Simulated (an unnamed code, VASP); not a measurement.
**Cross-check of HfS2 between VASP and the unnamed code**

Wanted: the spread between two codes on one cell, functional and k mesh. Other levels of theory on this material are compared in a session of their own.

Main program and level: unnamed code; plane waves, with VASP 6.6.1 beside it; band structure at PBEsol.

## (1) The structure

It takes space group P-3m1 (No. 164, trigonal). The conventional cell has a = 3.640 Å, b = 3.640 Å, c = 6.056 Å, α = 90.00°, β = 90.00°, γ = 120.00°. Hf has 6 S at 2.54 Å nearest. Nearest to S lie 3 Hf at 2.54 Å. Farther neighbours and most contacts between anions are not listed.

## (2) the unnamed code: band structure, PBEsol

The unnamed code runs on its default PAW (the set named soft_2) files.

The same path points are solved in both programs, so levels can be compared one by one.

Input file input.yaml:

```yaml
crystal:
  lattice:
    - [3.63966418, 0.0, 0.0]
    - [-1.81983209, 3.1520416411, 0.0]
    - [0.0, 0.0, 6.05556247]
  atoms:
    - { symbol: Hf, position: [0.0, 0.0, 0.0] }
    - { symbol: S, position: [0.66666667, 0.33333333, 0.76395205] }
    - { symbol: S, position: [0.33333333, 0.66666667, 0.23604795] }
hamiltonian:
  xc: pbesol
  pseudopotentials: { kind: paw }
kpoints:
  mp_grid: { grid: [4, 4, 3] }
  band_path:
    path:
      - [0.0, 0.0, 0.0]
      - [0.13333, 0.0, 0.0]
      - [0.3, 0.0, 0.0]
      - [0.46667, 0.0, 0.0]
      - [0.46667, 0.06667, 0.0]
      - [0.41111, 0.17778, 0.0]
      - [0.35556, 0.28889, 0.0]
      - [0.28889, 0.28889, 0.0]
      - [0.17778, 0.17778, 0.0]
      - [0.06667, 0.06667, 0.0]
      - [0.0, 0.0, 0.03333]
      - [0.0, 0.0, 0.2]
      - [0.0, 0.0, 0.36667]
      - [0.0, 0.0, 0.5]
      - [0.16667, 0.0, 0.5]
      - [0.3, 0.0, 0.5]
      - [0.46667, 0.0, 0.5]
      - [0.5, 0.0, 0.5]
      - [0.46667, 0.06667, 0.5]
      - [0.41111, 0.17778, 0.5]
      - [0.35556, 0.28889, 0.5]
      - [0.28889, 0.28889, 0.5]
      - [0.17778, 0.17778, 0.5]
      - [0.06667, 0.06667, 0.5]
      - [0.5, 0.0, 0.46667]
      - [0.5, 0.0, 0.3]
      - [0.5, 0.0, 0.13333]
      - [0.33333, 0.33333, 0.0]
      - [0.33333, 0.33333, 0.16667]
      - [0.33333, 0.33333, 0.33333]
      - [0.33333, 0.33333, 0.5]
    npoints: 1
scf:
  occupations: { method: gaussian, width: 0.02 }
  n_extra_bands: 7
output:
  forces: true
  stress: true
  eigenvalues: true
```

On the command line:

```console
dft run input.yaml --threads 2 --pin off --max-ram 4608MiB --backend cpu --events-out ev --progress --plain --runs-dir out
```

Numbers of over 12 decimals in the logs are rounded to 6 here.

Output:

```text
scf.n_extra_bands = 7 over 19 filled bands (N_el = 38.0): the run solves 26 bands
Engine: dft, aarch64-unknown-linux-gnu
Pseudopotentials: kind: paw
Pseudopotential: Hf, paw, valence charge 26, recommended cutoff 420 eV (normal), Hf.paw
Pseudopotential: S, paw, valence charge 6, recommended cutoff 420 eV (normal), S.paw
Functional definition: PBEsol
  exchange = pbesol_x
  correlation = pbesol_c
Crystal: 3 atoms, lattice volume = 69.472 Å³
Basis set: ecut = 420 eV, 1317 PW (Γ), exchange–correlation on 50×50×90 points (8 copies of the dense FFT grid, shifted against one another)
Bands: 26, of which v1, the nominal top of the filled ones, is band 19 counted from 1 (18 counted from 0)
Symmetry: 12 space group operations
Space group: P-3m1 (ITA 164), of the structure as read, at distance tolerance 4.1e-5 Å
k-points: 9 of 48
Non-local potential: Hf, projectors of the file, l = 0: 3, l = 1: 2, l = 2: 2, l = 3: 3
Non-local potential: S, projectors of the file, l = 0: 2, l = 1: 2, l = 2: 2
PAW form: soft (Blöchl's): semilocal exchange-correlation on the pseudo side does not see the compensation charge
PAW frozen core: Hf, regenerated for the run's functional, and the local potential with it (the file was generated under x = pbe(κ = 0.804, μ = 0.219515), c = pbe(β = 0.066725))
PAW frozen core: S, regenerated for the run's functional, and the local potential with it (the file was generated under x = pbe(κ = 0.804, μ = 0.219515), c = pbe(β = 0.066725))
PAW one-centre angular grid: Hf, 590 points (default); XC on 64 Gauss nodes
PAW one-centre angular grid: S, 110 points (default); XC on 64 Gauss nodes
Initial density: superposition of atomic densities (neutral atoms: chi_scale 0, normalization atom), corrected by the library's trained network
Initial wavefunctions: pseudopotential atomic-orbital guess
Functional: x = pbesol(κ = 0.804, μ = 0.123457), c = pbesol(β = 0.046)
SCF iter   1: F=—  HF=-17372.484968 eV  |F-HF|=—  |Δ(HF+E_count)|=         —  Δρ=4.10e-3  dr2=2.30e-2  ethr=1.77e-3  ⟨swp⟩=6.2  Hψ=1055  notcnv=0
preconditioner: auto → Resta (q_TF=auto, 2.467 Å⁻¹)  ε∞=4.5  [insulator: Δε(μ)=1.081 eV  Ē_g=13.134 eV  σ=0.020 eV  W_gap=1.00  n_scr=22 (ndim 8)  ℏωp=24.4 eV  f_vac=0.109  D(μ)=0.00/eV (n_scr^D=0)  ε∞_Penn≈4.5]
SCF iter   2: F=—  HF=-17372.480399 eV  |F-HF|=—  |Δ(HF+E_count)|=   4.57e-3  Δρ=1.33e-3  dr2=1.23e-3  ethr=6.06e-5  ⟨swp⟩=2.0  Hψ=390  notcnv=0  defer=18
SCF iter   3: F=—  HF=-17372.480565 eV  |F-HF|=—  |Δ(HF+E_count)|=   1.65e-4  Δρ=5.68e-4  dr2=2.11e-4  ethr=3.24e-6  ⟨swp⟩=2.0  Hψ=359  notcnv=0  defer=18
SCF iter   4: F=—  HF=-17372.480654 eV  |F-HF|=—  |Δ(HF+E_count)|=   8.98e-5  Δρ=2.51e-4  dr2=6.35e-5  ethr=5.55e-7  ⟨swp⟩=2.2  Hψ=375  notcnv=0  defer=18
SCF iter   5: F=—  HF=-17372.480663 eV  |F-HF|=—  |Δ(HF+E_count)|=   8.64e-6  Δρ=7.52e-5  dr2=3.43e-6  ethr=1.67e-7  ⟨swp⟩=2.0  Hψ=359  notcnv=0  defer=18
SCF iter   6: F=—  HF=-17372.480672 eV  |F-HF|=—  |Δ(HF+E_count)|=   9.09e-6  Δρ=2.13e-5  dr2=5.83e-7  ethr=9.01e-9  ⟨swp⟩=2.0  Hψ=387  notcnv=0  defer=18
SCF iter   7: F=-17372.480673 eV  HF=-17372.480673 eV  |F-HF|=3.81e-8  |Δ(HF+E_count)|=   5.23e-7  Δρ=4.38e-6  dr2=2.26e-8  ethr=2.63e-10  ⟨swp⟩=9.4  Hψ=1118  notcnv=0
SCF 1 converged in 7 iterations: F = -17372.480673 eV  dr2 = 2.26e-8
  greatest PAW one-centre occupation: 0.998 electrons in one spin orbital (limit 2), on the Hf atom at site 0 (counted from 0), in its partial waves of l = 3
NSCF: frozen V_eff on 31 k-points
SCF converged after 7 iterations
Free energy (F): -17372.480673 eV
Harris-Foulkes:  -17372.480673 eV  (|F-HF|=3.81e-8)
Internal energy: -17372.480673 eV  (E = F + TS)
E sigma→0 (E₀):  -17372.480673 eV
Fermi energy:    8.907701 eV
--- Per-component energies (eV) ---
  E_band       = -233.168336
  E_kinetic    = 633.879352
  E_local      = -8474.603912  (includes V_loc(G=0)·N_el)
  E_nonlocal   = -1181.011002
  E_hartree    = 3908.051421
  E_xc         = -489.248505
  E_vxc        = -439.758732  (∫ρ·V_xc dr)
  E_paw        = -7974.618585  (= ΣΔE_a)
  E_vpaw       = 1412.215960  (= ΣTr[D̂ρ^β])
  E_aug_tail   = 0.000002  (compensation charges beyond the density's cutoff)
  E_ewald      = -3796.304433
  E_core_change = 1.374990  (= ΣΔE_core)
  E_smearing   = -0.000000  (= −TS)
  E_closure    = 0.000000  (closes the sum)
  Σ components = -17372.480673   (vs F -17372.480673, Δ=0.00e0)
--- Forces (eV/Å), atoms counted from 1 ---
  atom   1  Hf    -0.00000000    -0.00000000     0.00000000
  atom   2  S      0.00000000     0.00000000     0.03564938
  atom   3  S      0.00000000    -0.00000000    -0.03564938
  max |Σ_I F_I| component: 1.85e-17 eV/Å
--- Stress (GPa, compression-positive) ---
       -1.366151       0.000000       0.000000
        0.000000      -1.366151       0.000000
        0.000000       0.000000      -0.530776
  P = ⅓ Tr σ = -1.0877 GPa (-10.877 kbar)
--- Band table (eV; the first three rows and the last of 9) ---
  k-point 0: bands = [... 15 lower, 5.5659, 8.3000, 8.3371, 8.3371, 10.2662, 10.2662, 10.9433, 13.6812, ... 3 higher]
  k-point 1: bands = [... 15 lower, 5.5851, 7.1516, 8.2691, 8.2691, 10.2435, 10.2435, 11.1651, 14.1226, ... 3 higher]
  k-point 2: bands = [... 15 lower, 5.7306, 5.8520, 7.3600, 7.9750, 9.9484, 11.5292, 11.8005, 13.7312, ... 3 higher]
  k-point 8: bands = [... 15 lower, 5.5827, 6.1170, 6.3508, 7.1080, 10.8342, 11.2726, 12.2990, 13.6749, ... 3 higher]
```

Elapsed: 1.5 s, on 2 threads of Arm Neoverse V1, shared host; peak memory 0.31 GiB.

## (3) VASP: band structure, PBEsol

The same cell, functional, mesh and smearing now go to VASP, with its own data sets and cutoff.

Lines of VASP's logs that name or quote its potential files are left out.

Input file INCAR:

```
SYSTEM = HfS2
PREC = Accurate
ENCUT = 400
EDIFF = 1E-06
NELM = 100
ISMEAR = 0
SIGMA = 0.02
LREAL = .FALSE.
ALGO = Normal
GGA = PS
NBANDS = 24
LORBIT = 11
LWAVE = .FALSE.
LCHARG = .FALSE.
KPAR = 4
```

Input file POSCAR:

```
HfS2
1.0
    3.6396641800      0.0000000000      0.0000000000
   -1.8198320900      3.1520416411      0.0000000000
    0.0000000000      0.0000000000      6.0555624700
Hf S
1 2
Direct
    0.0000000000      0.0000000000      0.0000000000
    0.6666666700      0.3333333300      0.7639520500
    0.3333333300      0.6666666700      0.2360479500
```

Input file KPOINTS:

```
Automatic mesh
0
Gamma
4 4 3
0 0 0
```

Input file KPOINTS_OPT:

```
Line mode
16
Line-mode
Reciprocal
  0.00000000   0.00000000   0.00000000 GAMMA
  0.50000000   0.00000000   0.00000000 M

  0.50000000   0.00000000   0.00000000 M
  0.33333333   0.33333333   0.00000000 K

  0.33333333   0.33333333   0.00000000 K
  0.00000000   0.00000000   0.00000000 GAMMA

  0.00000000   0.00000000   0.00000000 GAMMA
  0.00000000   0.00000000   0.50000000 A

  0.00000000   0.00000000   0.50000000 A
  0.50000000   0.00000000   0.50000000 L

  0.50000000   0.00000000   0.50000000 L
  0.33333333   0.33333333   0.50000000 H

  0.33333333   0.33333333   0.50000000 H
  0.00000000   0.00000000   0.50000000 A

  0.50000000   0.00000000   0.50000000 L
  0.50000000   0.00000000   0.00000000 M

  0.33333333   0.33333333   0.00000000 K
  0.33333333   0.33333333   0.50000000 H
```

Potentials, in the order of the species: Hf_pv and S (PBE family, release 64).

On the command line:

```console
mpirun -np 4 vasp_std
```

Output:

```text
[banner, memory and clock lines left out]
running    4 mpi-ranks, on    1 nodes
 distrk:  each k-point on    1 cores,    4 groups
 distr:  one band on    1 cores,    1 groups

 POSCAR found type information on POSCAR HfS
 POSCAR found :  2 types and       3 ions
|                                                                             |
|               ----> ADVICE to this user running VASP <----                  |
|                                                                             |
|     You enforced a specific xc type in the INCAR file but a different       |
|     [... a line on the potential file left out ...]
|     I HOPE YOU KNOW WHAT YOU ARE DOING!                                     |
|                                                                             |

 LDA part: xc-table for (Slater+PW92), standard interpolation
 POSCAR, INCAR and KPOINTS ok, starting setup
 FFT: planning ... GRIDC
 FFT: planning ... GRID_SOFT
 FFT: planning ... GRID
 WAVECAR not read
 entering main loop
       N       E                     dE             d eps       ncg     rms          rms(c)
DAV:   1     0.724732147499E+02    0.72473E+02   -0.90266E+03   440   0.659E+02
DAV:   2    -0.213546865687E+02   -0.93828E+02   -0.90637E+02   568   0.173E+02
DAV:   3    -0.256664411353E+02   -0.43118E+01   -0.42936E+01   560   0.318E+01
DAV:   4    -0.257212084762E+02   -0.54767E-01   -0.54760E-01   536   0.422E+00
DAV:   5    -0.257222694958E+02   -0.10610E-02   -0.10610E-02   584   0.561E-01    0.505E+01
DAV:   6    -0.240885579818E+02    0.16337E+01   -0.27694E+00   512   0.717E+00    0.366E+01
DAV:   7    -0.240405160228E+02    0.48042E-01   -0.13189E+00   560   0.572E+00    0.384E+00
DAV:   8    -0.239693583608E+02    0.71158E-01   -0.27300E-01   496   0.243E+00    0.139E+00
DAV:   9    -0.239647529129E+02    0.46054E-02   -0.28698E-02   536   0.867E-01    0.739E-01
DAV:  10    -0.239650534315E+02   -0.30052E-03   -0.46026E-03   552   0.289E-01    0.416E-01
DAV:  11    -0.239651049950E+02   -0.51563E-04   -0.12126E-04   528   0.587E-02    0.947E-02
DAV:  12    -0.239651051343E+02   -0.13933E-06   -0.37616E-05   520   0.285E-02    0.173E-02
DAV:  13    -0.239651072620E+02   -0.21277E-05   -0.68406E-06   544   0.107E-02    0.351E-03
DAV:  14    -0.239651075774E+02   -0.31546E-06   -0.78983E-07   408   0.390E-03
   1 F= -.23965108E+02 E0= -.23965108E+02  d E =-.439216E-27
 Start KPOINTS_OPT (optional k-point list driver)
k-point batch [1-9\144]
       N       E                     dE             ncg
DAV:   1    -0.844049774586E+03   -0.18430E+04      432
DAV:   2    -0.170193224232E+04   -0.85788E+03      552
DAV:   3    -0.174388162524E+04   -0.41949E+02      576
DAV:   4    -0.174441503159E+04   -0.53341E+00      552
DAV:   5    -0.174442587233E+04   -0.10841E-01      616
DAV:   6    -0.174442612935E+04   -0.25702E-03      544
DAV:   7    -0.174442613695E+04   -0.76008E-05      600
DAV:   8    -0.174442613717E+04   -0.21651E-06      440
[...]
k-point batch [136-144\144]
       N       E                     dE             ncg
DAV:   1    -0.888775716769E+03   -0.77603E+04      432
DAV:   2    -0.177049489027E+04   -0.88172E+03      560
DAV:   3    -0.181138686846E+04   -0.40892E+02      584
DAV:   4    -0.181186147048E+04   -0.47460E+00      552
DAV:   5    -0.181187035872E+04   -0.88882E-02      592
DAV:   6    -0.181187058359E+04   -0.22487E-03      520
DAV:   7    -0.181187059042E+04   -0.68313E-05      576
DAV:   8    -0.181187059060E+04   -0.18384E-06      384
```

Parts of OUTCAR (step 3):

```text
ion  position               nearest neighbor table
   1  0.000  0.000  0.000-   2 2.54   3 2.54   3 2.54   2 2.54   2 2.54   3 2.54
   2  0.667  0.333  0.764-   1 2.54   1 2.54   1 2.54
   3  0.333  0.667  0.236-   1 2.54   1 2.54   1 2.54

  LATTYP: Found a hexagonal cell.
 ALAT       =     3.6396641800
 C/A-ratio  =     1.6637695596

 Subroutine GETGRP returns: Found 12 space group operations
 (whereof 12 operations were pure point group operations)

The static configuration has the point symmetry D_3d.

 Found      9 irreducible k-points:

   k-points           NKPTS =      9   k-points in BZ     NKDIM =      9   number of bands    NBANDS=     24

   dimension x,y,z NGX =    24 NGY =   24 NGZ =   40
   dimension x,y,z NGXF=    48 NGYF=   48 NGZF=   80

   ENCUT  =  400.0 eV  29.40 Ry    5.42 a.u.   5.94  5.94  9.88*2*pi/ulx,y,z

   NELECT =      22.0000    total number of electrons

 k-points in reciprocal lattice and weights: Automatic mesh
   0.00000000  0.00000000  0.00000000       0.021
   0.25000000 -0.00000000  0.00000000       0.125
   0.50000000 -0.00000000  0.00000000       0.062
   0.25000000  0.25000000  0.00000000       0.125
   0.00000000  0.00000000  0.33333333       0.042
   0.25000000 -0.00000000  0.33333333       0.125
   0.00000000  0.25000000  0.33333333       0.125
   0.50000000 -0.00000000  0.33333333       0.125
   0.25000000  0.25000000  0.33333333       0.250

 average (electrostatic) potential at core
       1 -39.3542       2 -87.5811       3 -87.5811

 E-fermi :   2.9319

 k-point     1 :       0.0000    0.0000    0.0000
  band No.  band energies     occupation
    ...
      7       0.0433      2.00000
      8       0.0433      2.00000
      9       2.7419      2.00000
     10       2.7831      2.00000
     11       2.7831      2.00000
     12       4.7313      0.00000
     13       4.7313      0.00000
     14       5.3991      0.00000
     15       8.1586      0.00000
     16       8.3687      0.00000
    ...

 k-point     2 :       0.2500   -0.0000    0.0000
  band No.  band energies     occupation
    ...
      7      -0.4309      2.00000
      8       0.1880      2.00000
      9       0.3255      2.00000
     10       1.8162      2.00000
     11       2.4267      2.00000
     12       4.4083      0.00000
     13       5.9879      0.00000
     14       6.2586      0.00000
     15       8.2120      0.00000
     16       8.5147      0.00000
    ...

 k-point     3 :       0.5000   -0.0000    0.0000
  band No.  band energies     occupation
    ...
      7      -0.0631      2.00000
      8       0.3589      2.00000
      9       0.3838      2.00000
     10       1.0347      2.00000
     11       1.5724      2.00000
     12       4.0358      0.00000
     13       6.7716      0.00000
     14       6.7724      0.00000
     15       9.0741      0.00000
     16       9.2547      0.00000
    ...

  Total       -0.8136726     -0.8136726     -0.4031498      0.0000000      0.0000000      0.0000000
  in kB      -18.7651711    -18.7651711     -9.2975665      0.0000000      0.0000000      0.0000000
  external PRESSURE =     -15.6093029 kB  Pullay stress =       0.0000000 kB

  energy-cutoff  :      400.00
  volume of cell :       69.47
      direct lattice vectors                 reciprocal lattice vectors
     3.639664180  0.000000000  0.000000000     0.274750623  0.158627346  0.000000000
    -1.819832090  3.152041641  0.000000000     0.000000000  0.317254692  0.000000000
     0.000000000  0.000000000  6.055562470     0.000000000  0.000000000  0.165137426

 POSITION                                       TOTAL-FORCE (eV/Angst)
 -----------------------------------------------------------------------------------
      0.00000      0.00000      0.00000         0.000000      0.000000      0.000000
      1.81983      1.05068      4.62616         0.000000     -0.000000      0.089127
     -0.00000      2.10136      1.42940        -0.000000      0.000000     -0.089127
 -----------------------------------------------------------------------------------
    total drift:                               -0.000000     -0.000000      0.000000

  FREE ENERGIE OF THE ION-ELECTRON SYSTEM (eV)
  ---------------------------------------------------
  free  energy   TOTEN  =       -23.9651075774 eV

  energy  without entropy=      -23.9651075774  energy(sigma->0) =      -23.96510758

 total charge
# of ion       s       p       d       tot
------------------------------------------
    1        0.309   6.539   1.442   8.289
    2        1.333   2.414   0.000   3.747
    3        1.333   2.414   0.000   3.747
--------------------------------------------------
tot          2.975  11.366   1.442  15.783

[... 3 further parts left out ...]
```

The run ends at a pressure of -1.56 GPa, with forces up to 0.089 eV/Å.

## (4) Differences

Known differences besides the potentials themselves: the data sets hold 38 valence electrons in the unnamed code (default PAW (the set named soft_2) files) and 22 in VASP; the cutoff is 420 eV in the unnamed code and 400 eV in VASP; the unnamed code makes its cores anew for this functional, VASP keeps those of its PBE data sets; VASP leaves aspherical gradient terms in its spheres out (LASPH is not set), the unnamed code keeps them. Total energies have different zeros and are not compared.

Compared:

```
                     quantity  unnamed  VASP  difference
               pressure (GPa)   -1.09  -1.56       +0.47
gap over the path points (eV)   1.059  1.076      -0.016
```

Forces (eV/Å; atoms numbered as in POSCAR):

```
atom       unnamed x, y, z          VASP x, y, z
 Hf1   0.000, 0.000, 0.000   0.000, 0.000, 0.000
  S2   0.000, 0.000, 0.036   0.000, 0.000, 0.089
  S3  0.000, 0.000, -0.036  0.000, 0.000, -0.089
```

Levels at points of the path, from each program's valence-band top (eV; 4 filled, then empty):

```
k (reciprocal lattice)                                 unnamed                                    VASP
     0.000 0.000 0.000  -2.80 -0.07 -0.03 -0.03 1.90 1.90 2.58  -2.77 -0.07 -0.03 -0.03 1.92 1.92 2.59
     0.133 0.000 0.000  -2.69 -1.19 -0.49 -0.01 1.89 2.46 2.90  -2.66 -1.18 -0.48 -0.01 1.91 2.48 2.91
     0.300 0.000 0.000  -2.99 -2.47 -1.14 -0.72 1.45 3.40 3.67  -2.98 -2.44 -1.13 -0.71 1.47 3.42 3.69
     0.467 0.000 0.000  -2.48 -2.47 -1.74 -1.25 1.22 3.93 3.96  -2.46 -2.45 -1.73 -1.24 1.23 3.94 3.97
     0.467 0.067 0.000  -2.43 -2.42 -1.74 -1.49 1.43 3.89 3.90  -2.41 -2.39 -1.73 -1.48 1.44 3.90 3.92
     0.411 0.178 0.000  -2.59 -2.26 -2.14 -1.61 2.15 3.63 3.76  -2.57 -2.24 -2.13 -1.59 2.16 3.64 3.78
     0.356 0.289 0.000  -3.39 -2.11 -2.07 -1.63 2.48 3.58 3.70  -3.37 -2.09 -2.06 -1.61 2.49 3.60 3.72
     0.289 0.289 0.000  -3.21 -2.21 -2.11 -1.52 2.50 3.47 3.74  -3.19 -2.20 -2.09 -1.51 2.51 3.48 3.75
     0.178 0.178 0.000  -3.11 -2.39 -1.75 -0.60 2.17 2.81 4.00  -3.09 -2.37 -1.73 -0.59 2.19 2.82 4.00
     0.067 0.067 0.000   -2.72 -0.92 -0.45 0.00 2.12 2.13 2.85   -2.69 -0.92 -0.45 0.00 2.14 2.15 2.87
```

The forces differ by 25 meV/Å r.m.s., which is 60.0 % of the r.m.s. force of 0.04 eV/Å (both taken over all components). Among the levels compared at these points, filled levels agree within 32 meV and empty ones within 20 meV.

## (5) Further runs

Further runs change the set-up of one program: the unnamed code's method, potentials or start, or VASP's data sets, cutoff or form of LDA. The table gives the unnamed code less VASP for each quantity, since a change that brings one quantity closer may part another.

```
                                       run  r.m.s. force difference (meV/Å)  pressure (GPa)  gap over the path points (eV)
                                  as above                               25            0.47                         -0.016
                      cores kept as stored                               28            0.50                         -0.018
        unnamed's all-electron LAPW method                               27            0.50                         -0.016
  unnamed's larger PAW set (cutoff 620 eV)                               28            0.52                         -0.017
norm-conserving potentials (cutoff 789 eV)                               11            0.31                          0.012
```

Wall times of the further runs, in the table's order: the unnamed code 1.4 s, the unnamed code 9.9 s, the unnamed code 2.8 s and the unnamed code 2.1 s, on 2 threads of Arm Neoverse V1, shared host.

## (6) Results

* r.m.s. force difference (band structure, PBEsol): 25 meV/Å

In words: The r.m.s. force difference is 25 meV/Å (band structure, PBEsol), beyond the 12 meV/Å picked in this series as the mark of a large difference. Band structure, PBEsol, norm-conserving potentials (cutoff 789 eV): r.m.s. force difference goes from 25 to 11 meV/Å; the difference in pressure goes from 0.47 to 0.31 GPa; the difference in gap over the path points goes from -0.016 to 0.012 eV. 8 further runs of this series are not shown here. Such differences can come from data sets, numerical settings and the points named under the comparisons, not from the functional's error against experiment.

[Lines on the potential files, build, host, timing and source positions are cut from VASP's logs without a mark.]

[Logs are printed without paths, hosts, clocks, repeated set-up lines and the standing remarks that a program may print on its own settings, such as how far it seeks lower states.]

[Hosts, paths, dates, database ids (printed as entryN), source tags and the programs' standing remarks are cut or masked in the printed files.]
